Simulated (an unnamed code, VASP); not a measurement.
## KAsF6 (KAsF6 (R-3)) in two plane-wave programs

Wanted: the spread between two codes on one cell, functional and k mesh. The structure shown is the end of the unnamed-code relaxation below.

Program: the unnamed code. Level of theory: plane waves, with VASP 6.6.1 beside it; single point at PBEsol. Results are calculated unless marked as measured.

### 1. Set-up

Symmetry: R-3, No. 148, trigonal system. The conventional cell has a = 7.460 Å, b = 7.460 Å, c = 7.232 Å, α = 90.00°, β = 90.00°, γ = 120.00°. Nearest to K lie 12 F at 2.91 to 2.95 Å. As has 6 F at 1.75 Å nearest. F has 1 As at 1.75 Å and 2 K at 2.91 to 2.95 Å nearest. Farther neighbours and most contacts between anions are not listed.

Structure file:

```cif
data_structure
_symmetry_space_group_name_H-M 'R-3:H'
_symmetry_Int_Tables_number 148
_cell_length_a 7.4595
_cell_length_b 7.4595
_cell_length_c 7.2325
_cell_angle_alpha 90.000
_cell_angle_beta 90.000
_cell_angle_gamma 120.000
_cell_volume 348.53
loop_
_atom_site_label
_atom_site_type_symbol
_atom_site_symmetry_multiplicity
_atom_site_Wyckoff_symbol
_atom_site_fract_x
_atom_site_fract_y
_atom_site_fract_z
_atom_site_occupancy
K1 K 3 b 0.00000 0.00000 0.50000 1
As1 As 3 a 0.00000 0.00000 0.00000 1
F1 F 18 f 0.80227 0.25137 0.47532 1
```

### 2. The unnamed code: relaxation, PBEsol

The unnamed code runs on its default PAW (the set named soft_2) files.

This run makes the geometry at which the two programs are then compared.

input.yaml reads:

```yaml
crystal:
  lattice:
    - [3.6556848, 2.1106106, 2.3765244]
    - [-3.6556848, 2.1106106, 2.3765244]
    - [0.0, -4.2212212, 2.3765244]
  atoms:
    - { symbol: K, position: [0.5, 0.5, 0.5] }
    - { symbol: As, position: [1.0, 0.0, 0.0] }
    - { symbol: F, position: [0.27689431, 0.92177996, 0.23189801] }
    - { symbol: F, position: [0.23189801, 0.27689431, 0.92177996] }
    - { symbol: F, position: [0.07822004, 0.76810199, 0.72310569] }
    - { symbol: F, position: [0.76810199, 0.72310569, 0.07822004] }
    - { symbol: F, position: [0.72310569, 0.07822004, 0.76810199] }
    - { symbol: F, position: [0.92177996, 0.23189801, 0.27689431] }
basis:
  ecutwfc: 420
  xc_grid: 2
hamiltonian:
  xc: pbesol
kpoints:
  mp_grid: { grid: [6, 6, 6] }
scf:
  occupations: { method: fixed }
  max_iter: 100
relax:
  f_tol: 0.005
  max_steps: 60
  cell: {}
output:
  forces: true
  stress: true
checkpoint:
  write: "../cell.run"
  compress: false
  write_wavefunctions: false
  write_every: 100000
```

On the command line:

```sh
$ dft run input.yaml --threads 4 --pin off --max-ram 7536MiB --backend cpu --events-out ev --progress --plain --runs-dir out
```

Numbers of over 12 decimals in the logs are rounded to 6 here.

Output:

```text
Engine: dft, aarch64-unknown-linux-gnu
Pseudopotentials: kind: paw
Pseudopotential: K, paw, valence charge 9, recommended cutoff 420 eV (normal), K.paw
Pseudopotential: As, paw, valence charge 15, recommended cutoff 420 eV (normal), As.paw
Pseudopotential: F, paw, valence charge 7, recommended cutoff 420 eV (normal), F.paw
Functional definition: PBEsol
  exchange = pbesol_x
  correlation = pbesol_c
Crystal: 8 atoms, lattice volume = 110.020 Å³
Basis set: ecut = 420 eV, 2149 PW (Γ), exchange–correlation on 72×72×72 points (8 copies of the dense FFT grid, shifted against one another)
Bands: 41, of which v1, the nominal top of the filled ones, is band 33 counted from 1 (32 counted from 0)
Symmetry: 6 space group operations
Space group: R-3 (ITA 148), of the structure as read, at distance tolerance 4.8e-5 Å
k-points: 40 of 216
Non-local potential: K, projectors of the file, l = 0: 3, l = 1: 2, l = 2: 2
Non-local potential: As, projectors of the file, l = 0: 2, l = 1: 2, l = 2: 3, l = 3: 1
Non-local potential: F, projectors of the file, l = 0: 2, l = 1: 2, l = 2: 1
PAW form: soft (Blöchl's): semilocal exchange-correlation on the pseudo side does not see the compensation charge
PAW frozen core: K, regenerated for the run's functional, and the local potential with it (the file was generated under x = pbe(κ = 0.804, μ = 0.219515), c = pbe(β = 0.066725))
PAW frozen core: As, regenerated for the run's functional, and the local potential with it (the file was generated under x = pbe(κ = 0.804, μ = 0.219515), c = pbe(β = 0.066725))
PAW frozen core: F, regenerated for the run's functional, and the local potential with it (the file was generated under x = pbe(κ = 0.804, μ = 0.219515), c = pbe(β = 0.066725))
PAW one-centre angular grid: K, 110 points (default); XC on 64 Gauss nodes
PAW one-centre angular grid: As, 590 points (default); XC on 64 Gauss nodes
PAW one-centre angular grid: F, 110 points (default); XC on 64 Gauss nodes
Initial density: superposition of atomic densities (neutral atoms: chi_scale 0, normalization atom), corrected by the library's trained network
Initial wavefunctions: pseudopotential atomic-orbital guess
Functional: x = pbesol(κ = 0.804, μ = 0.123457), c = pbesol(β = 0.046)
SCF iter   1: F=—  HF=-11134.603640 eV  |F-HF|=—  |Δ(HF+E_count)|=         —  Δρ=1.24e-2  dr2=1.04e-1  ethr=1.77e-3  ⟨swp⟩=4.2  Hψ=6527  notcnv=0  defer=214
preconditioner: auto → Resta (q_TF=auto, 2.506 Å⁻¹)  ε∞=3.0  [insulator: Δε(μ)=5.271 eV  Ē_g=18.867 eV  n_scr=24 (ndim 8)  ℏωp=26.5 eV  f_vac=0.180  ε∞_Penn≈3.0]
SCF iter   2: F=—  HF=-11134.571688 eV  |F-HF|=—  |Δ(HF+E_count)|=   3.20e-2  Δρ=1.56e-3  dr2=8.79e-4  ethr=1.57e-4  ⟨swp⟩=2.0  Hψ=2892  notcnv=0  defer=240
SCF iter   3: F=—  HF=-11134.571687 eV  |F-HF|=—  |Δ(HF+E_count)|=   1.16e-6  Δρ=6.87e-4  dr2=2.83e-4  ethr=1.33e-6  ⟨swp⟩=2.0  Hψ=2938  notcnv=0  defer=200
automatic band count: iteration 3 solves 40 bands in place of 41: the levels show a gap, and the empty bands left out lie too high to hold charge; the band table lists the bands solved (type scf.n_extra_bands for more)
SCF iter   4: F=—  HF=-11134.571809 eV  |F-HF|=—  |Δ(HF+E_count)|=   1.22e-4  Δρ=2.39e-4  dr2=4.02e-5  ethr=4.29e-7  ⟨swp⟩=2.1  Hψ=2339  notcnv=0  defer=154
SCF iter   5: F=—  HF=-11134.571804 eV  |F-HF|=—  |Δ(HF+E_count)|=   4.55e-6  Δρ=4.68e-5  dr2=2.52e-6  ethr=6.09e-8  ⟨swp⟩=3.0  Hψ=2840  notcnv=0  defer=69
SCF iter   6: F=-11134.571807 eV  HF=-11134.571807 eV  |F-HF|=9.27e-8  |Δ(HF+E_count)|=   2.83e-6  Δρ=7.28e-6  dr2=6.81e-8  ethr=1.52e-10  ⟨swp⟩=3.0  Hψ=6592  notcnv=0
SCF 1 converged in 6 iterations: F = -11134.571807 eV  dr2 = 6.81e-8
  greatest PAW one-centre occupation: 1.000 electrons in one spin orbital (limit 2), on the As atom at site 1 (counted from 0), in its partial waves of l = 2
relax step   1: F+E_penalty+E_count = -11134.57180714 eV  Δ(F+E_penalty+E_count) = +0.000e0 eV  max|allowed force component| = 1.043e-1 eV/Å  Δτ_max = 0.0000 Å  P = +1.791 GPa  Ω = 110.020 Å³  (6 SCF iters, dr2 threshold 1.00e-7 eV, accepted)
[...]
relax step  11: F+E_penalty+E_count = -11134.58599271 eV  Δ(F+E_penalty+E_count) = +1.075e-4 eV  max|allowed force component| = 6.044e-4 eV/Å  Δτ_max = 0.0023 Å  P = -0.004 GPa  Ω = 115.743 Å³  energy of the carried Pulay correction = -9.268e-3 eV  (6 SCF iters, dr2 threshold 1.83e-9 eV, accepted)
[...]
relax step  12: F+E_penalty+E_count = -11134.59597030 eV  Δ(F+E_penalty+E_count) = -9.978e-3 eV  max|allowed force component| = 3.937e-4 eV/Å  Δτ_max = 0.0000 Å  P = +0.071 GPa  Ω = 115.743 Å³  stress off target by 7.88e-2 GPa  SCF on the basis re-selected at this cell (its energy is not comparable with the rows above)  (6 SCF iters)
[...]
relax step  13: F+E_penalty+E_count = -11134.59421567 eV  Δ(F+E_penalty+E_count) = +1.755e-3 eV  max|allowed force component| = 1.633e-3 eV/Å  Δτ_max = 0.0084 Å  P = +0.005 GPa  Ω = 116.177 Å³  energy of the carried Pulay correction = -1.874e-3 eV  (6 SCF iters, dr2 threshold 1.55e-8 eV, accepted)
[...]
relax step  14: F+E_penalty+E_count = -11134.59609424 eV  Δ(F+E_penalty+E_count) = -1.879e-3 eV  max|allowed force component| = 1.498e-3 eV/Å  Δτ_max = 0.0000 Å  P = +0.014 GPa  Ω = 116.177 Å³  stress off target by 1.60e-2 GPa  SCF on the basis re-selected at this cell (its energy is not comparable with the rows above)  (5 SCF iters)
basis re-selected at this cell: Δ(F+E_penalty+E_count) = -1.879e-3 eV, ΔP = +0.009 GPa vs the last step (what re-selecting the basis moved, of the pressure what is left beyond the Pulay correction that the steps carried, after the strain that the cell walked since its last selection, with what the two solves' SCF thresholds leave and, on support functions, any second-order correction that the steps lacked; it is no m [...]
SCF converged after 5 iterations
Free energy (F): -11134.596094 eV
Harris-Foulkes:  -11134.596094 eV  (|F-HF|=1.06e-10)
Internal energy: -11134.596094 eV  (E = F + TS)
E sigma→0 (E₀):  -11134.596094 eV
Fermi energy:    0.508930 eV
--- Per-component energies (eV) ---
  E_band       = -749.486048
  E_kinetic    = 1593.270977
  E_local      = -7397.223852  (includes V_loc(G=0)·N_el)
  E_nonlocal   = -203.595877
  E_hartree    = 3157.042537
  E_xc         = -680.216940
  E_vxc        = -846.929613  (∫ρ·V_xc dr)
  E_paw        = -3726.441981  (= ΣΔE_a)
  E_vpaw       = -209.105217  (= ΣTr[D̂ρ^β])
  E_aug_tail   = 0.012198  (compensation charges beyond the density's cutoff)
  E_ewald      = -3878.772126
  E_core_change = 1.328970  (= ΣΔE_core)
  E_smearing   = -0.000000  (= −TS)
  E_closure    = -0.000000  (closes the sum)
  Σ components = -11134.596094   (vs F -11134.596094, Δ=0.00e0)
--- Forces (eV/Å), atoms counted from 1 ---
  atom   1  K      0.00000000     0.00000000    -0.00000000
  atom   2  As    -0.00000000     0.00000000     0.00000000
  atom   3  F     -0.00140189     0.00056732     0.00021194
  atom   4  F      0.00020963    -0.00149773     0.00021194
  atom   5  F     -0.00119226    -0.00093041    -0.00021194
  atom   6  F     -0.00020963     0.00149773    -0.00021194
  atom   7  F      0.00140189    -0.00056732    -0.00021194
  atom   8  F      0.00119226     0.00093041     0.00021194
  max |Σ_I F_I| component: 8.67e-19 eV/Å
--- Stress (GPa, compression-positive) ---
        0.016000       0.000000      -0.000000
       -0.000000       0.016000      -0.000000
       -0.000000      -0.000000       0.009606
  P = ⅓ Tr σ = 0.0139 GPa (0.139 kbar)
--- Relaxed structure (11 steps of the walk, 11 accepted, 3 SCFs on fresh bases) ---
  F+E_penalty+E_count = -11134.59609424 eV   max|allowed force component| = 1.498e-3 eV/Å   (the final SCF, on the basis selected at the relaxed cell)
  cell:  # Å, volume = 116.1772 Å³
    - [3.729773, 2.153386, 2.410823]
    - [-3.729773, 2.153386, 2.410823]
    - [5.238049087841962e-18, -4.306771, 2.410823]
  atoms:
    - { symbol: K, position: [0.5, 0.5, 0.5] }
    - { symbol: As, position: [1.0, -5.551115123125783e-17, 0.0] }
    - { symbol: F, position: [0.277588, 0.924413, 0.223951] }
    - { symbol: F, position: [0.223951, 0.277588, 0.924413] }
    - { symbol: F, position: [0.075587, 0.776049, 0.722412] }
    - { symbol: F, position: [0.776049, 0.722412, 0.075587] }
    - { symbol: F, position: [0.722412, 0.075587, 0.776049] }
    - { symbol: F, position: [0.924413, 0.223951, 0.277588] }
```

It took 32 s on 4 threads of Arm Neoverse V2, shared host; peak memory 0.53 GiB.

Reading the cycles: dr2 is the Hartree energy of the density residual (eV), the measure of convergence; HF is the Harris–Foulkes estimate of the energy, which meets the free energy F at convergence.

### 3. VASP: single point, PBEsol

The same cell, functional and mesh now go to VASP, with its own data sets and cutoff.

Lines of VASP's logs that name or quote its potential files are left out.

INCAR reads:

```
SYSTEM = KAsF6
PREC = Accurate
ENCUT = 520
EDIFF = 1E-06
NELM = 100
ISMEAR = 0
SIGMA = 0.01
LREAL = .FALSE.
ALGO = Normal
GGA = PS
NBANDS = 36
LORBIT = 11
LWAVE = .FALSE.
LCHARG = .FALSE.
KPAR = 2
ISIF = 2
```

POSCAR reads:

```
KAsF6
1.0
    3.7297732314      2.1533855791      2.4108232358
   -3.7297732314      2.1533855791      2.4108232358
    0.0000000000     -4.3067711583      2.4108232358
K As F
1 1 6
Direct
    0.5000000000      0.5000000000      0.5000000000
    0.0000000000      0.0000000000      0.0000000000
    0.2775882858      0.9244131509      0.2239514695
    0.2239514695      0.2775882858      0.9244131509
    0.0755868491      0.7760485305      0.7224117142
    0.7760485305      0.7224117142      0.0755868491
    0.7224117142      0.0755868491      0.7760485305
    0.9244131509      0.2239514695      0.2775882858
```

KPOINTS reads:

```
Automatic mesh
0
Gamma
6 6 6
0 0 0
```

PAW data sets: K_sv, As and F (PBE family, release 64).

On the command line:

```sh
$ mpirun -np 2 vasp_std
```

Output:

```text
[banner, memory and clock lines left out]
running    2 mpi-ranks, on    1 nodes
 distrk:  each k-point on    1 cores,    2 groups
 distr:  one band on    1 cores,    1 groups

 POSCAR found type information on POSCAR K AsF
 POSCAR found :  3 types and       8 ions
|                                                                             |
|               ----> ADVICE to this user running VASP <----                  |
|                                                                             |
|     You enforced a specific xc type in the INCAR file but a different       |
|     [... a line on the potential file left out ...]
|     I HOPE YOU KNOW WHAT YOU ARE DOING!                                     |
|                                                                             |

 LDA part: xc-table for (Slater+PW92), standard interpolation
 POSCAR, INCAR and KPOINTS ok, starting setup
 FFT: planning ... GRIDC
 FFT: planning ... GRID_SOFT
 FFT: planning ... GRID
 WAVECAR not read
 entering main loop
       N       E                     dE             d eps       ncg     rms          rms(c)
DAV:   1     0.433811485774E+03    0.43381E+03   -0.31689E+04  2888   0.149E+03
DAV:   2    -0.153017548124E+02   -0.44911E+03   -0.44069E+03  3380   0.382E+02
DAV:   3    -0.402306014633E+02   -0.24929E+02   -0.24836E+02  3784   0.909E+01
DAV:   4    -0.411106182945E+02   -0.88002E+00   -0.87851E+00  4712   0.108E+01
DAV:   5    -0.411165647415E+02   -0.59464E-02   -0.59458E-02  3680   0.849E-01    0.131E+01
DAV:   6    -0.375849263811E+02    0.35316E+01   -0.12405E+01  3552   0.195E+01    0.564E+00
DAV:   7    -0.374888727492E+02    0.96054E-01   -0.62419E-01  3824   0.434E+00    0.264E+00
DAV:   8    -0.374483462228E+02    0.40527E-01   -0.79207E-02  3832   0.207E+00    0.512E-01
DAV:   9    -0.374484104327E+02   -0.64210E-04   -0.12146E-02  3680   0.623E-01    0.213E-01
DAV:  10    -0.374486591399E+02   -0.24871E-03   -0.15654E-03  4056   0.255E-01    0.842E-02
DAV:  11    -0.374487330811E+02   -0.73941E-04   -0.25727E-04  3848   0.959E-02    0.245E-02
DAV:  12    -0.374487393674E+02   -0.62864E-05   -0.13323E-05  3976   0.218E-02    0.104E-02
DAV:  13    -0.374487395514E+02   -0.18394E-06   -0.45005E-07  2736   0.431E-03
   1 F= -.37448740E+02 E0= -.37448740E+02  d E =-.691241E-44
```

(Part 1 of 2 ends here.)

[Lines on the potential files, build, host, timing and source positions are cut from VASP's logs without a mark.]

[Logs are printed without paths, hosts, clocks, repeated set-up lines and the standing remarks that a program may print on its own settings, such as how far it seeks lower states.]

[Hosts, paths, dates, database ids (printed as entryN), source tags and the programs' standing remarks are cut or masked in the printed files.]
